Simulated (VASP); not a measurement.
# YSn3 (Pm-3m) in VASP: a series of runs

YSn3 is run at these levels: LDA; tasks: single point.

Everything below comes from runs of VASP 6.6.1. Logs are shortened: lines on timing, memory, paths and dates and some standing lists are left out, and cuts for length are marked.

## (1) The cell of the first run

The structure is cubic, space group Pm-3m (No. 221). The conventional cell has a = 4.666 Å, b = 4.666 Å, c = 4.666 Å, α = 90.00°, β = 90.00°, γ = 90.00°. Y (site symmetry m-3m) has 12 Sn at 3.30 Å within 4.3 Å. Within 4.3 Å of Sn (site symmetry 4/mmm) lie 4 Y at 3.30 Å and 8 Sn at 3.30 Å.

## (2) Single point, LDA

INCAR

```
ALGO = Normal
EDIFF = 1E-6
ENCUT = 500
GGA = CA
GGA_COMPAT = F
ISIF = 2
ISMEAR = 1
LASPH = T
LCHARG = F
LREAL = F
LWAVE = F
NBANDS = 34
NELM = 120
PREC = Accurate
SIGMA = 0.15
```

KPOINTS

```
k-points
0
Gamma
  5 5 5
```

POSCAR

```
YSn3
1.0
    4.6660000000      0.0000000000      0.0000000000
    0.0000000000      4.6660000000      0.0000000000
    0.0000000000      0.0000000000      4.6660000000
Y Sn
1 3
Direct
    0.0000000000      0.0000000000      0.0000000000
    0.0000000000      0.5000000000      0.5000000000
    0.5000000000      0.0000000000      0.5000000000
    0.5000000000      0.5000000000      0.0000000000
```

Potentials or basis: VASP PAW LDA potentials, release 64 (Y_sv, Sn_d).

Launch:

```sh
$ cat potpaw_LDA.64/Y_sv/POTCAR potpaw_LDA.64/Sn_d/POTCAR > POTCAR
$ mpirun -np 1 vasp_std > vasp.out
```

OUTCAR:

```text
EDIFF = 1E-6
   ENCUT = 500
   GGA = CA
   ISIF = 2
   ISMEAR = 1
   LASPH = T
   LREAL = F
   NELM = 120
   PREC = Accurate

 ion  position               nearest neighbor table
   1  0.000  0.000  0.000-   2 3.30   3 3.30   4 3.30   2 3.30   3 3.30   2 3.30   4 3.30   2 3.30
                             3 3.30   4 3.30   3 3.30   4 3.30
   2  0.000  0.500  0.500-   1 3.30   3 3.30   4 3.30   1 3.30   4 3.30   1 3.30   3 3.30   1 3.30
                             3 3.30   4 3.30   4 3.30   3 3.30
   3  0.500  0.000  0.500-   1 3.30   2 3.30   4 3.30   1 3.30   4 3.30   2 3.30   4 3.30   4 3.30
                             1 3.30   2 3.30   1 3.30   2 3.30
   4  0.500  0.500  0.000-   1 3.30   2 3.30   3 3.30   2 3.30   3 3.30   1 3.30   3 3.30   3 3.30
                             1 3.30   2 3.30   2 3.30   1 3.30

  LATTYP: Found a simple cubic cell.
 ALAT       =     4.6660000000

  Lattice vectors:

 A1 = (   4.6660000000,   0.0000000000,   0.0000000000)
 A2 = (   0.0000000000,   4.6660000000,   0.0000000000)
 A3 = (   0.0000000000,   0.0000000000,   4.6660000000)

Analysis of symmetry for initial positions (statically):
=====================================================================
 Subroutine PRICEL returns:
 Original cell was already a primitive cell.

 Routine SETGRP: Setting up the symmetry group for a
 simple cubic supercell.

 Subroutine GETGRP returns: Found 48 space group operations
 (whereof 48 operations were pure point group operations)
 out of a pool of 48 trial point group operations.

The static configuration has the point symmetry O_h .

Analysis of symmetry for dynamics (positions and initial velocities):
=====================================================================
 Subroutine PRICEL returns:
 Original cell was already a primitive cell.

 Routine SETGRP: Setting up the symmetry group for a
 simple cubic supercell.

 Subroutine GETGRP returns: Found 48 space group operations
 (whereof 48 operations were pure point group operations)
 out of a pool of 48 trial point group operations.

The dynamic configuration has the point symmetry O_h .

 Subroutine INISYM returns: Found 48 space group operations
 (whereof 48 operations are pure point group operations),
 and found     1 'primitive' translations

[... 77 lines left out ...]
   ISPIN  =      1    spin polarized calculation?
   LNONCOLLINEAR =      F non collinear calculations
   LSORBIT =      F    spin-orbit coupling
   LASPH  =      T    aspherical Exc in radial PAW
   ENCUT  =  500.0 eV  36.75 Ry    6.06 a.u.   8.51  8.51  8.51*2*pi/ulx,y,z
   NELM   =    120;   NELMIN=  2; NELMDL= -5     # of ELM steps
   EDIFF  = 0.1E-05   stopping-criterion for ELM
   LREAL  =      F    real-space projection
   EDIFFG = 0.1E-04   stopping-criterion for IOM
   NSW    =      0    number of steps for IOM
   IBRION =     -1    ionic relax: 0-MD 1-quasi-New 2-CG
   NFREE  =      0    steps in history (QN), initial steepest desc. (CG)
   ISIF   =      2    stress and relaxation
   ISYM   =      2    0-nonsym 1-usesym 2-fastsym
   POTIM  = 0.5000    time-step for ionic-motion
   TEBEG  =    0.0;   TEEND  =   0.0 temperature during run
   PSTRESS=    0.0 pullay stress
   NELECT =      53.0000    total number of electrons
   NUPDOWN=      -1.0000    fix difference up-down
   EMIN   =  10.00;   EMAX   =-10.00  energy-range for DOS
   EFERMI =   0.00;   METHOD = LEGACY
   ISMEAR =     1;   SIGMA  =   0.15  broadening in eV -4-tet -1-fermi 0-gaus
   EFERMI_NEDOS =   21; number of points for ismear=-14 and -15
   IALGO  =     38    algorithm
   IMIX   =      4    mixing-type and parameters
     AMIX     =   0.40;   BMIX     =  1.00
     AMIX_MAG =   1.60;   BMIX_MAG =  1.00
  volume/ion in A,a.u.               =      25.40       171.38
  Fermi-wavevector in a.u.,A,eV,Ry     =   1.317919  2.490506 23.632102  1.736910
  Thomas-Fermi vector in A             =   2.447926
   LORBIT       =      0    0 simple, 1 ext, 2 COOP (PROOUT), +10 PAW based schemes
   GGA     = CA    functional components
   LHFCALC =     F    Hartree Fock is set to
   AEXX    =    0.0000 exact exchange contribution
   IVDW    =     0    specifies the selected vdW correction
   LEPSILON=     F    determine dielectric tensor
   LRPA    =     F    only Hartree local field effects (RPA)
 non-spin polarized calculation
 Methfessel and Paxton  Order N= 1 SIGMA  =   0.15
  energy-cutoff  :      500.00
  volume of cell :      101.59
 maximum number of plane-waves:      2596
 NGX is ok and might be reduce to    36
   NGX = 17   NGY = 17   NGZ = 17

 number of electron      52.9999952 magnetization

 Free energy of the ion-electron system (eV)
  ---------------------------------------------------
  ext. energy  EPLUGINS =         0.00000000
  ---------------------------------------------------
  free energy    TOTEN  =       -22.38960859 eV

  energy without entropy =      -22.38295111  energy(sigma->0) =      -22.38738943

 E-fermi :   7.5849     XC(G=0): -10.8675

 val. band max:        7.5783603280   @ k =   0.4000   0.2000   0.2000
 cond. band min:       8.1232804851   @ k =   0.4000   0.4000   0.0000
 fundamental gap:      0.5449201571
 Fermi energy:         7.5848705195

 k-point     1 :       0.0000    0.0000    0.0000
  band No.  band energies     occupation
      1     -35.1645      2.00000
      2     -15.3015      2.00000
      3     -15.3015      2.00000
      4     -15.3015      2.00000
      5     -13.6913      2.00000
      6     -13.6913      2.00000
[... 359 lines left out ...]
     33      12.8199      0.00000
     34      12.8310      0.00000

------------------------ aborting loop because EDIFF is reached ----------------------------------------

  FORCE on cell =-STRESS in cart. coord.  units (eV):
  Direction    XX          YY          ZZ          XY          YZ          ZX
  --------------------------------------------------------------------------------------
  -------------------------------------------------------------------------------------
  Total       -1.5751823     -1.5751823     -1.5751823      0.0000000     -0.0000000      0.0000000
  in kB      -24.8431810    -24.8431810    -24.8431810      0.0000000     -0.0000000      0.0000000
  external PRESSURE =     -24.8431810 kB  Pullay stress =       0.0000000 kB

 VOLUME and BASIS-vectors are now :
 -----------------------------------------------------------------------------
  energy-cutoff  :      500.00
  volume of cell :      101.59
      direct lattice vectors                 reciprocal lattice vectors
     4.666000000  0.000000000  0.000000000     0.214316331  0.000000000  0.000000000
     0.000000000  4.666000000  0.000000000     0.000000000  0.214316331  0.000000000
     0.000000000  0.000000000  4.666000000     0.000000000  0.000000000  0.214316331

 POSITION                                       TOTAL-FORCE (eV/Angst)
 -----------------------------------------------------------------------------------
      0.00000      0.00000      0.00000         0.000000      0.000000      0.000000
      0.00000      2.33300      2.33300         0.000000      0.000000      0.000000
      2.33300      0.00000      2.33300         0.000000      0.000000      0.000000
      2.33300      2.33300      0.00000         0.000000      0.000000      0.000000
 -----------------------------------------------------------------------------------
    total drift:                                0.000000      0.000000      0.000000

  FREE ENERGIE OF THE ION-ELECTRON SYSTEM (eV)
  ---------------------------------------------------
  free  energy   TOTEN  =       -22.3896085883 eV

  energy  without entropy=      -22.3829511088  energy(sigma->0) =      -22.38738943
```

OSZICAR:

```text
N       E                     dE             d eps       ncg     rms          rms(c)
DAV:   1     0.517819553198E+03    0.51782E+03   -0.25812E+04   680   0.227E+03
DAV:   2     0.456276777586E+02   -0.47219E+03   -0.46299E+03   680   0.568E+02
DAV:   3    -0.195668537587E+02   -0.65195E+02   -0.64266E+02   812   0.185E+02
DAV:   4    -0.228975726698E+02   -0.33307E+01   -0.33032E+01   978   0.414E+01
DAV:   5    -0.230301725909E+02   -0.13260E+00   -0.13243E+00   976   0.699E+00    0.220E+01
DAV:   6    -0.224780843478E+02    0.55209E+00   -0.90148E-01   950   0.875E+00    0.146E+01
DAV:   7    -0.224200088917E+02    0.58075E-01   -0.11576E+00   908   0.570E+00    0.290E+00
DAV:   8    -0.223950266405E+02    0.24982E-01   -0.37855E-01   834   0.290E+00    0.398E-01
DAV:   9    -0.223899139877E+02    0.51127E-02   -0.53182E-02   842   0.118E+00    0.335E-01
DAV:  10    -0.223896531186E+02    0.26087E-03   -0.36170E-03   754   0.382E-01    0.192E-01
DAV:  11    -0.223896711214E+02   -0.18003E-04   -0.20063E-03   940   0.184E-01    0.191E-01
DAV:  12    -0.223896073395E+02    0.63782E-04   -0.34552E-04   860   0.108E-01    0.421E-02
DAV:  13    -0.223896087950E+02   -0.14556E-05   -0.31264E-05   848   0.257E-02    0.868E-03
DAV:  14    -0.223896085883E+02    0.20677E-06   -0.43537E-06   724   0.107E-02
   1 F= -.22389609E+02 E0= -.22387389E+02  d E =-.665748E-02
```

stdout:

```text
POSCAR found type information on POSCAR Y Sn
 POSCAR found :  2 types and       4 ions
 scaLAPACK will be used
 LDA part: xc-table for (Slater(with rela. corr.)+CA(PZ))
 , standard interpolation
 POSCAR, INCAR and KPOINTS ok, starting setup
 FFT: planning ... GRIDC
 FFT: planning ... GRID_SOFT
 FFT: planning ... GRID
 WAVECAR not read
 entering main loop
```

Run time: 52 s. Hardware: 1 thread of Intel Xeon 8259CL, shared host; peak memory 0.19 GiB.

Results:

```yaml
Free_energy: -22.3896 eV
Pressure: -2.5 GPa
Band_gap_on_the_k_mesh: zero (an odd number of electrons rules out a gap without spin polarisation)
```

Levels at points of the mesh, in eV from the Fermi level:
```
           k point  band 24  band 25  band 26  band 27  band 28  band 29
(0.00, 0.00, 0.00)    -2.85    -2.85     1.52     1.52     1.52     1.61
```

Caveat: spin-orbit coupling is left out, which moves the levels of the heavy elements.

## (3) Single point, LDA

INCAR

```
SYSTEM = YSn3
PREC = Accurate
ENCUT = 500
EDIFF = 1E-6
ISMEAR = 1
SIGMA = 0.15
LREAL = .False.
LASPH = .True.
NELM = 120
ALGO = Normal
ISIF = 2
LWAVE = .False.
LCHARG = .True.
LELF = .True.
LVHAR = .True.
NBANDS = 34
GGA_COMPAT = .False.
```

KPOINTS

```
regular mesh
0
Gamma
  5 5 5
  0 0 0
```

POSCAR is that of step 2.

Potentials or basis: VASP PAW LDA potentials, release 64 (Y_sv, Sn_d).

Launch:

```sh
$ cat potpaw_LDA.64/Y_sv/POTCAR potpaw_LDA.64/Sn_d/POTCAR > POTCAR
$ mpirun -np 1 vasp_std > vasp.out
```

OUTCAR:

```text
SYSTEM = YSn3
   PREC = Accurate
   ENCUT = 500
   EDIFF = 1E-6
   ISMEAR = 1
   LREAL = .False.
   LASPH = .True.
   NELM = 120
   ISIF = 2

 ion  position               nearest neighbor table
   1  0.000  0.000  0.000-   2 3.30   3 3.30   4 3.30   2 3.30   3 3.30   2 3.30   4 3.30   2 3.30
                             3 3.30   4 3.30   3 3.30   4 3.30
   2  0.000  0.500  0.500-   1 3.30   3 3.30   4 3.30   1 3.30   4 3.30   1 3.30   3 3.30   1 3.30
                             3 3.30   4 3.30   4 3.30   3 3.30
   3  0.500  0.000  0.500-   1 3.30   2 3.30   4 3.30   1 3.30   4 3.30   2 3.30   4 3.30   4 3.30
                             1 3.30   2 3.30   1 3.30   2 3.30
   4  0.500  0.500  0.000-   1 3.30   2 3.30   3 3.30   2 3.30   3 3.30   1 3.30   3 3.30   3 3.30
[... 558 lines left out ...]
  Total       -1.5751823     -1.5751823     -1.5751823      0.0000000     -0.0000000      0.0000000
  in kB      -24.8431810    -24.8431810    -24.8431810      0.0000000     -0.0000000      0.0000000
  external PRESSURE =     -24.8431810 kB  Pullay stress =       0.0000000 kB

 VOLUME and BASIS-vectors are now :
 -----------------------------------------------------------------------------
  energy-cutoff  :      500.00
  volume of cell :      101.59
      direct lattice vectors                 reciprocal lattice vectors
     4.666000000  0.000000000  0.000000000     0.214316331  0.000000000  0.000000000
     0.000000000  4.666000000  0.000000000     0.000000000  0.214316331  0.000000000
     0.000000000  0.000000000  4.666000000     0.000000000  0.000000000  0.214316331

 POSITION                                       TOTAL-FORCE (eV/Angst)
 -----------------------------------------------------------------------------------
      0.00000      0.00000      0.00000         0.000000      0.000000      0.000000
      0.00000      2.33300      2.33300         0.000000      0.000000      0.000000
      2.33300      0.00000      2.33300         0.000000      0.000000      0.000000
      2.33300      2.33300      0.00000         0.000000      0.000000      0.000000
 -----------------------------------------------------------------------------------
    total drift:                                0.000000      0.000000      0.000000

  FREE ENERGIE OF THE ION-ELECTRON SYSTEM (eV)
  ---------------------------------------------------
  free  energy   TOTEN  =       -22.3896085883 eV

  energy  without entropy=      -22.3829511088  energy(sigma->0) =      -22.38738943
```

OSZICAR:

```text
N       E                     dE             d eps       ncg     rms          rms(c)
DAV:   1     0.517819553198E+03    0.51782E+03   -0.25812E+04   680   0.227E+03
DAV:   2     0.456276777586E+02   -0.47219E+03   -0.46299E+03   680   0.568E+02
DAV:   3    -0.195668537587E+02   -0.65195E+02   -0.64266E+02   812   0.185E+02
DAV:   4    -0.228975726698E+02   -0.33307E+01   -0.33032E+01   978   0.414E+01
DAV:   5    -0.230301725909E+02   -0.13260E+00   -0.13243E+00   976   0.699E+00    0.220E+01
DAV:   6    -0.224780843478E+02    0.55209E+00   -0.90148E-01   950   0.875E+00    0.146E+01
DAV:   7    -0.224200088917E+02    0.58075E-01   -0.11576E+00   908   0.570E+00    0.290E+00
DAV:   8    -0.223950266405E+02    0.24982E-01   -0.37855E-01   834   0.290E+00    0.398E-01
DAV:   9    -0.223899139877E+02    0.51127E-02   -0.53182E-02   842   0.118E+00    0.335E-01
DAV:  10    -0.223896531186E+02    0.26087E-03   -0.36170E-03   754   0.382E-01    0.192E-01
DAV:  11    -0.223896711214E+02   -0.18003E-04   -0.20063E-03   940   0.184E-01    0.191E-01
DAV:  12    -0.223896073395E+02    0.63782E-04   -0.34552E-04   860   0.108E-01    0.421E-02
DAV:  13    -0.223896087950E+02   -0.14556E-05   -0.31264E-05   848   0.257E-02    0.868E-03
DAV:  14    -0.223896085883E+02    0.20677E-06   -0.43537E-06   724   0.107E-02
   1 F= -.22389609E+02 E0= -.22387389E+02  d E =-.665748E-02
```

It took 53 s on 1 thread of Intel Xeon 8259CL, shared host; peak memory 0.19 GiB.

What came out:

| Quantity | Value |
| --- | --- |
| Free energy | -22.3896 eV |
| Pressure | -2.5 GPa |
| Band gap on the k mesh | zero (an odd number of electrons rules out a gap without spin polarisation) |

Levels at points of the mesh, in eV from the Fermi level:
```csv
k point,band 24,band 25,band 26,band 27,band 28,band 29
"(0.00, 0.00, 0.00)",-2.85,-2.85,1.52,1.52,1.52,1.61
```

Caveat: spin-orbit coupling is left out, which moves the levels of the heavy elements.

The gap in the log of VASP goes by the Fermi energy; the results here count the filled bands.